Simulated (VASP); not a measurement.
# YSi2 (P6/mmm) in VASP: further runs

The runs below take YSi2 through single point, with PBEsol.

Everything below comes from runs of VASP 6.6.1. Logs are shortened: lines on timing, memory, paths and dates and some standing lists are left out, and cuts for length are marked.

## (1) The cell of the first run

The structure is hexagonal, space group P6/mmm (No. 191). The conventional cell has a = 4.031 Å, b = 4.031 Å, c = 3.646 Å, α = 90.00°, β = 90.00°, γ = 120.00°. Y (site symmetry 6/mmm) has 12 Si at 2.96 Å and 8 Y at 3.65 to 4.03 Å within 4.1 Å. Within 3.1 Å of Si (site symmetry -6m2) lie 3 Si at 2.33 Å and 6 Y at 2.96 Å.

## (2) Single point, PBEsol (17.10 Å³/atom)

File INCAR:

```
SYSTEM = YSi2
ALGO = Normal
EDIFF = 1E-7
ENCUT = 520
GGA = PS
ISIF = 2
ISMEAR = 1
LASPH = .TRUE.
LCHARG = .TRUE.
LELF = .TRUE.
LREAL = .FALSE.
LVHAR = .TRUE.
LWAVE = .FALSE.
NBANDS = 16
NELM = 80
PREC = Accurate
SIGMA = 0.35
```

File KPOINTS:

```
k-points
0
G
  12 12 12
  0 0 0
```

File POSCAR:

```
YSi2
1.0
    4.0313550520      0.0000000000      0.0000000000
   -2.0156775260      3.4912558867      0.0000000000
    0.0000000000      0.0000000000      3.6459575090
Y Si
1 2
Direct
    0.0000000000      0.0000000000      0.0000000000
    0.3333333333      0.6666666667      0.5000000000
    0.6666666667      0.3333333333      0.5000000000
```

Potentials or basis: VASP PAW PBE potentials, release 64 (Y_sv, Si).

Run with:

```console
$ cat potpaw_PBE.64/Y_sv/POTCAR potpaw_PBE.64/Si/POTCAR > POTCAR
$ mpirun -np 1 vasp_std > vasp.out
```

OUTCAR:

```text
SYSTEM = YSi2
   EDIFF = 1E-7
   ENCUT = 520
   GGA = PS
   ISIF = 2
   ISMEAR = 1
   LASPH = .TRUE.
   LREAL = .FALSE.
   NELM = 80
   PREC = Accurate

 ion  position               nearest neighbor table
   1  0.000  0.000  0.000-   2 2.96   3 2.96   2 2.96   3 2.96   2 2.96   2 2.96   3 2.96   3 2.96
                             3 2.96   3 2.96   2 2.96   2 2.96
   2  0.333  0.667  0.500-   3 2.33   3 2.33   3 2.33   1 2.96   1 2.96   1 2.96   1 2.96   1 2.96
                             1 2.96
   3  0.667  0.333  0.500-   2 2.33   2 2.33   2 2.33   1 2.96   1 2.96   1 2.96   1 2.96   1 2.96
                             1 2.96

  LATTYP: Found a hexagonal cell.
 ALAT       =     4.0313550520
 C/A-ratio  =     0.9044000000

  Lattice vectors:

 A1 = (   4.0313550520,   0.0000000000,   0.0000000000)
 A2 = (  -2.0156775260,   3.4912558867,   0.0000000000)
 A3 = (   0.0000000000,   0.0000000000,   3.6459575090)

Analysis of symmetry for initial positions (statically):
=====================================================================
 Subroutine PRICEL returns:
 Original cell was already a primitive cell.

 Routine SETGRP: Setting up the symmetry group for a
 hexagonal supercell.

 Subroutine GETGRP returns: Found 24 space group operations
 (whereof 24 operations were pure point group operations)
 out of a pool of 24 trial point group operations.

The static configuration has the point symmetry D_6h.

Analysis of symmetry for dynamics (positions and initial velocities):
=====================================================================
 Subroutine PRICEL returns:
 Original cell was already a primitive cell.

 Routine SETGRP: Setting up the symmetry group for a
 hexagonal supercell.

 Subroutine GETGRP returns: Found 24 space group operations
 (whereof 24 operations were pure point group operations)
 out of a pool of 24 trial point group operations.

The dynamic configuration has the point symmetry D_6h.

 Subroutine INISYM returns: Found 24 space group operations
 (whereof 24 operations are pure point group operations),
 and found     1 'primitive' translations

----------------------------------------------------------------------------------------

                                     Primitive cell

  volume of cell :      51.3150

  direct lattice vectors                    reciprocal lattice vectors
     4.031355052  0.000000000  0.000000000     0.248055551  0.143214939  0.000000000
    -2.015677526  3.491255887  0.000000000     0.000000000  0.286429879  0.000000000
     0.000000000  0.000000000  3.645957509     0.000000000  0.000000000  0.274276373

  length of vectors
     4.031355052  4.031355052  3.645957509     0.286429879  0.286429879  0.274276373

  position of ions in fractional coordinates (direct lattice)
     0.000000000  0.000000000  0.000000000
     0.333333333  0.666666667  0.500000000
     0.666666667  0.333333333  0.500000000

  ion indices of the primitive-cell ions
   primitive index   ion index
                 1           1
                 2           2
                 3           3

----------------------------------------------------------------------------------------

 KPOINTS: k-points

Automatic generation of k-mesh.
 Grid dimensions read from file:
 generate k-points for:   12   12   12

 Generating k-lattice:

  Cartesian coordinates                     Fractional coordinates (reciprocal lattice)
     0.020671296  0.011934578  0.000000000     0.083333333  0.000000000  0.000000000
     0.000000000  0.023869157  0.000000000     0.000000000  0.083333333  0.000000000
     0.000000000  0.000000000  0.022856364     0.000000000  0.000000000  0.083333333

  Length of vectors
     0.023869157  0.023869157  0.022856364

  Shift w.r.t. Gamma in fractional coordinates (k-lattice)
     0.000000000  0.000000000  0.000000000

 Subroutine IBZKPT returns following result:
 ===========================================

 Found    133 irreducible k-points:

 Following reciprocal coordinates:
            Coordinates               Weight
  0.000000  0.000000  0.000000      1.000000
  0.083333  0.000000  0.000000      6.000000
  0.166667  0.000000  0.000000      6.000000
  0.250000  0.000000  0.000000      6.000000
  0.333333  0.000000  0.000000      6.000000
  0.416667  0.000000  0.000000      6.000000
[... 16 lines left out ...]
  0.250000  0.000000  0.083333     12.000000
  0.333333  0.000000  0.083333     12.000000
 [... further k-points ...]
   k-points           NKPTS =    133   k-points in BZ     NKDIM =    133   number of bands    NBANDS=     16
   number of dos      NEDOS =    301   number of ions     NIONS =      3
   total plane-waves  NPLWV =  25200
   dimension x,y,z NGX =    30 NGY =   30 NGZ =   28
   dimension x,y,z NGXF=    60 NGYF=   60 NGZF=   56
   ions per type =               1   2
   NGX,Y,Z   is equivalent  to a cutoff of  12.37, 12.37, 12.77 a.u.
   NGXF,Y,Z  is equivalent  to a cutoff of  24.74, 24.74, 25.53 a.u.
 SYSTEM =  YSi2
   PREC   = accura    normal or accurate (medium, high low for compatibility)
   ISTART =      0    job   : 0-new  1-cont  2-samecut
   ICHARG =      2    charge: 1-file 2-atom 10-const
   ISPIN  =      1    spin polarized calculation?
   LNONCOLLINEAR =      F non collinear calculations
   LSORBIT =      F    spin-orbit coupling
   LASPH  =      T    aspherical Exc in radial PAW
   ENCUT  =  520.0 eV  38.22 Ry    6.18 a.u.   7.50  7.50  6.78*2*pi/ulx,y,z
   NELM   =     80;   NELMIN=  2; NELMDL= -5     # of ELM steps
   EDIFF  = 0.1E-06   stopping-criterion for ELM
   LREAL  =      F    real-space projection
   EDIFFG = 0.1E-05   stopping-criterion for IOM
   NSW    =      0    number of steps for IOM
   IBRION =     -1    ionic relax: 0-MD 1-quasi-New 2-CG
   NFREE  =      0    steps in history (QN), initial steepest desc. (CG)
   ISIF   =      2    stress and relaxation
   ISYM   =      2    0-nonsym 1-usesym 2-fastsym
   POTIM  = 0.5000    time-step for ionic-motion
   TEBEG  =    0.0;   TEEND  =   0.0 temperature during run
   PSTRESS=    0.0 pullay stress
   NELECT =      19.0000    total number of electrons
   NUPDOWN=      -1.0000    fix difference up-down
   EMIN   =  10.00;   EMAX   =-10.00  energy-range for DOS
   EFERMI =   0.00;   METHOD = LEGACY
   ISMEAR =     1;   SIGMA  =   0.35  broadening in eV -4-tet -1-fermi 0-gaus
   EFERMI_NEDOS =   21; number of points for ismear=-14 and -15
   IALGO  =     38    algorithm
   IMIX   =      4    mixing-type and parameters
     AMIX     =   0.40;   BMIX     =  1.00
     AMIX_MAG =   1.60;   BMIX_MAG =  1.00
  volume/ion in A,a.u.               =      17.10       115.43
  Fermi-wavevector in a.u.,A,eV,Ry     =   1.175559  2.221485 18.802435  1.381940
  Thomas-Fermi vector in A             =   2.311938
   LORBIT       =      0    0 simple, 1 ext, 2 COOP (PROOUT), +10 PAW based schemes
   GGA     = PS    functional components
   LHFCALC =     F    Hartree Fock is set to
   AEXX    =    0.0000 exact exchange contribution
   IVDW    =     0    specifies the selected vdW correction
   LEPSILON=     F    determine dielectric tensor
   LRPA    =     F    only Hartree local field effects (RPA)
 non-spin polarized calculation
 Methfessel and Paxton  Order N= 1 SIGMA  =   0.35
  energy-cutoff  :      520.00
  volume of cell :       51.31
 maximum number of plane-waves:      1402
 NGX is ok and might be reduce to    30
   NGX = 15   NGY = 15   NGZ = 13

 number of electron      18.9999999 magnetization

 Free energy of the ion-electron system (eV)
  ---------------------------------------------------
  ext. energy  EPLUGINS =         0.00000000
  ---------------------------------------------------
  free energy    TOTEN  =       -20.03499124 eV

  energy without entropy =      -20.02936260  energy(sigma->0) =      -20.03311502

 E-fermi :   7.9839     XC(G=0): -11.1445

 val. band max:        7.9805476215   @ k =   0.0000   0.0000   0.4167
 cond. band min:       7.9957796109   @ k =   0.1667   0.1667   0.4167
 fundamental gap:      0.0152319894
 Fermi energy:         7.9838564234

 k-point     1 :       0.0000    0.0000    0.0000
  band No.  band energies     occupation
      1     -34.1340      2.00000
      2     -14.2281      2.00000
      3     -14.2281      2.00000
      4     -14.1592      2.00000
      5      -4.5458      2.00000
      6       4.0528      2.00000
[... 8 lines left out ...]
     15      12.6125     -0.00000
     16      12.8417     -0.00000

 k-point     2 :       0.0833    0.0000    0.0000
  band No.  band energies     occupation
      1     -34.1331      2.00000
      2     -14.2453      2.00000
      3     -14.2317      2.00000
      4     -14.1572      2.00000
      5      -4.4489      2.00000
      6       3.4838      2.00000
[... 8 lines left out ...]
     15      12.5917     -0.00000
     16      12.7688     -0.00000

 k-point     3 :       0.1667    0.0000    0.0000
  band No.  band energies     occupation
      1     -34.1307      2.00000
      2     -14.2916      2.00000
      3     -14.2413      2.00000
      4     -14.1515      2.00000
      5      -4.1648      2.00000
      6       2.4558      2.00000
[... 8 lines left out ...]
     15      12.4358     -0.00000
     16      13.1652     -0.00000

 k-point     4 :       0.2500    0.0000    0.0000
  band No.  band energies     occupation
      1     -34.1275      2.00000
      2     -14.3535      2.00000
      3     -14.2544      2.00000
      4     -14.1437      2.00000
      5      -3.7122      2.00000
      6       1.3963      2.00000
[... 8 lines left out ...]
     15      12.2280     -0.00000
     16      13.4829     -0.00000

 k-point     5 :       0.3333    0.0000    0.0000
  band No.  band energies     occupation
      1     -34.1243      2.00000
      2     -14.4137      2.00000
      3     -14.2674      2.00000
      4     -14.1359      2.00000
      5      -3.1181      2.00000
      6       0.3838      2.00000
[... 8 lines left out ...]
     15      12.4789     -0.00000
     16      13.6726     -0.00000

 k-point     6 :       0.4167    0.0000    0.0000
  band No.  band energies     occupation
      1     -34.1219      2.00000
      2     -14.4570      2.00000
      3     -14.2769      2.00000
      4     -14.1302      2.00000
      5      -2.4248      2.00000
      6      -0.5504      2.00000
[... 8 lines left out ...]
     15      12.4892     -0.00000
     16      14.3373     -0.00000

 k-point     7 :       0.5000    0.0000    0.0000
  band No.  band energies     occupation
      1     -34.1210      2.00000
      2     -14.4726      2.00000
      3     -14.2804      2.00000
      4     -14.1280      2.00000
      5      -1.8873      2.00000
      6      -1.1663      2.00000
[... 8 lines left out ...]
     15      11.8154     -0.00000
     16      15.4268      0.00000

 k-point     8 :       0.0833    0.0833    0.0000
  band No.  band energies     occupation
      1     -34.1315      2.00000
      2     -14.2762      2.00000
      3     -14.2391      2.00000
      4     -14.1533      2.00000
      5      -4.2584      2.00000
      6       2.7628      2.00000
[... 8 lines left out ...]
     15      12.7429     -0.00000
     16      12.7433     -0.00000

 k-point     9 :       0.1667    0.0833    0.0000
  band No.  band energies     occupation
      1     -34.1287      2.00000
      2     -14.3279      2.00000
      3     -14.2527      2.00000
      4     -14.1465      2.00000
      5      -3.8902      2.00000
      6       1.8219      2.00000
[... 8 lines left out ...]
     15      12.5256     -0.00000
     16      13.0698     -0.00000
[... 172 lines left out ...]
 k-point    19 :       0.3333    0.3333    0.0000
  band No.  band energies     occupation
      1     -34.1194      2.00000
      2     -14.3957      2.00000
      3     -14.3957      2.00000
      4     -14.1242      2.00000
      5      -1.1654      2.00000
      6      -1.1654      2.00000
[... 8 lines left out ...]
     15      14.1296     -0.00000
     16      14.4218     -0.00000

 k-point    20 :       0.0000    0.0000    0.0833
  band No.  band energies     occupation
      1     -34.1324      2.00000
      2     -14.2253      2.00000
      3     -14.2253      2.00000
      4     -14.1885      2.00000
      5      -4.4636      2.00000
      6       4.1106      2.00000
[... 8 lines left out ...]
     15      12.1338     -0.00000
     16      12.1338     -0.00000

 k-point    21 :       0.0833    0.0000    0.0833
  band No.  band energies     occupation
      1     -34.1316      2.00000
      2     -14.2425      2.00000
      3     -14.2288      2.00000
      4     -14.1858      2.00000
      5      -4.3691      2.00000
      6       3.5372      2.00000
[... 8 lines left out ...]
     15      11.9815     -0.00000
     16      12.3022     -0.00000

 k-point    22 :       0.1667    0.0000    0.0833
  band No.  band energies     occupation
      1     -34.1292      2.00000
      2     -14.2884      2.00000
      3     -14.2383      2.00000
      4     -14.1791      2.00000
      5      -4.0924      2.00000
      6       2.5006      2.00000
[... 8 lines left out ...]
     15      11.9876     -0.00000
     16      12.7809     -0.00000

 k-point    23 :       0.2500    0.0000    0.0833
  band No.  band energies     occupation
      1     -34.1260      2.00000
      2     -14.3493      2.00000
      3     -14.2513      2.00000
      4     -14.1703      2.00000
      5      -3.6514      2.00000
      6       1.4334      2.00000
[... 8 lines left out ...]
     15      12.3806     -0.00000
     16      13.3768     -0.00000

 k-point    24 :       0.3333    0.0000    0.0833
  band No.  band energies     occupation
      1     -34.1228      2.00000
      2     -14.4086      2.00000
      3     -14.2642      2.00000
      4     -14.1615      2.00000
      5      -3.0730      2.00000
      6       0.4187      2.00000
[... 8 lines left out ...]
     15      12.5746     -0.00000
     16      13.4317     -0.00000

 [... further k-points ...]
[... 5 lines left out ...]
  --------------------------------------------------------------------------------------
  -------------------------------------------------------------------------------------
  Total        2.1978788      2.1978788      3.5883975     -0.0000000     -0.0000000     -0.0000000
  in kB       68.6230447     68.6230447    112.0383724     -0.0000000     -0.0000000     -0.0000000
  external PRESSURE =      83.0948206 kB  Pullay stress =       0.0000000 kB

 VOLUME and BASIS-vectors are now :
 -----------------------------------------------------------------------------
  energy-cutoff  :      520.00
  volume of cell :       51.31
      direct lattice vectors                 reciprocal lattice vectors
     4.031355052  0.000000000  0.000000000     0.248055551  0.143214939  0.000000000
    -2.015677526  3.491255887  0.000000000     0.000000000  0.286429879  0.000000000
     0.000000000  0.000000000  3.645957509     0.000000000  0.000000000  0.274276373

 POSITION                                       TOTAL-FORCE (eV/Angst)
 -----------------------------------------------------------------------------------
      0.00000      0.00000      0.00000         0.000000      0.000000      0.000000
     -0.00000      2.32750      1.82298         0.000000     -0.000000     -0.000000
      2.01568      1.16375      1.82298        -0.000000      0.000000      0.000000
 -----------------------------------------------------------------------------------
    total drift:                                0.000000     -0.000000      0.000000

  FREE ENERGIE OF THE ION-ELECTRON SYSTEM (eV)
  ---------------------------------------------------
  free  energy   TOTEN  =       -20.0349912394 eV

  energy  without entropy=      -20.0293625957  energy(sigma->0) =      -20.03311502
```

Wall time 3.4 min (1 thread of Intel Xeon 8259CL, shared host); peak memory 0.26 GiB.

Results:

- Free energy: -20.0350 eV
- Pressure: 8.3 GPa
- Band gap on the k mesh: zero (an odd number of electrons rules out a gap without spin polarisation)

Levels at points of the mesh, in eV from the Fermi level:
```
           k point  band 6  band 7  band 8  band 9  band 10  band 11  band 12  band 13  band 14  band 15
(0.00, 0.00, 0.00)   -3.93   -3.93   -1.58   -1.46    -1.46     0.99     0.99     2.91     2.91     4.63
(0.50, 0.00, 0.00)   -9.15   -4.09   -3.03   -1.99     1.62     1.88     2.64     3.04     3.45     3.83
(0.00, 0.00, 0.50)   -6.45   -2.63   -2.63   -1.67    -1.67     0.24     0.30     0.30     2.10     4.73
(0.50, 0.00, 0.50)   -7.64   -4.88   -3.79   -3.44    -0.06     3.70     3.76     4.05     4.34     5.24
```

Caveat: the cell stands under pressure; so wide a smearing shifts energies and pressures; the PAW data sets were made with another functional, which shifts forces and pressure a little.

## (3) Single point, PBEsol (17.11 Å³/atom)

File INCAR:

```
SYSTEM = YSi2
ALGO = Normal
EDIFF = 1E-6
ENCUT = 520
GGA = PS
ISIF = 2
ISMEAR = 1
LASPH = .True.
LCHARG = .False.
LREAL = .False.
LWAVE = .False.
NBANDS = 16
NELM = 80
PREC = Accurate
SIGMA = 0.35
```

File KPOINTS:

```
k-points
0
Gamma
  12 12 12
  0 0 0
```

File POSCAR:

```
YSi2
1.0
    3.8725342869      0.0000000000      0.0000000000
   -1.9362671434      3.3537130695      0.0000000000
    0.0000000000      0.0000000000      3.9511467329
Y Si
1 2
Direct
    0.0000000000      0.0000000000      0.0000000000
    0.3333333333      0.6666666667      0.5000000000
    0.6666666667      0.3333333333      0.5000000000
```

Potentials or basis: VASP PAW PBE potentials, release 64 (Y_sv, Si).

Run with:

```console
$ cat potpaw_PBE.64/Y_sv/POTCAR potpaw_PBE.64/Si/POTCAR > POTCAR
$ mpirun -np 1 vasp_std > vasp.out
```

Run time: 3.2 min. Hardware: 1 thread of Intel Xeon 8259CL, shared host; peak memory 0.27 GiB.

It converged, with:

- Free energy: -19.9721 eV
- Pressure: 10.8 GPa
- Band gap on the k mesh: zero (an odd number of electrons rules out a gap without spin polarisation)

Stress tensor (GPa, compression positive):
```
14.20  0.00  0.00
 0.00 14.20  0.00
 0.00  0.00  4.07
```

Levels at points of the mesh, in eV from the Fermi level:
```csv
k point,band 8,band 9,band 10,band 11,band 12,band 13
"(0.00, 0.00, 0.00)",-2.69,-1.95,-0.30,1.12,1.12,2.62
"(0.50, 0.00, 0.00)",-3.06,-2.88,0.69,1.36,2.72,3.00
"(0.00, 0.00, 0.50)",-2.69,-1.23,-1.23,0.49,0.49,0.96
"(0.50, 0.00, 0.50)",-3.72,-3.36,-0.25,3.36,4.11,4.33
```

Caveat: the stress differs along the axes, from 4 to 14 GPa; so wide a smearing shifts energies and pressures; the PAW data sets were made with another functional, which shifts forces and pressure a little.

(Continued in part 2 of 2.)
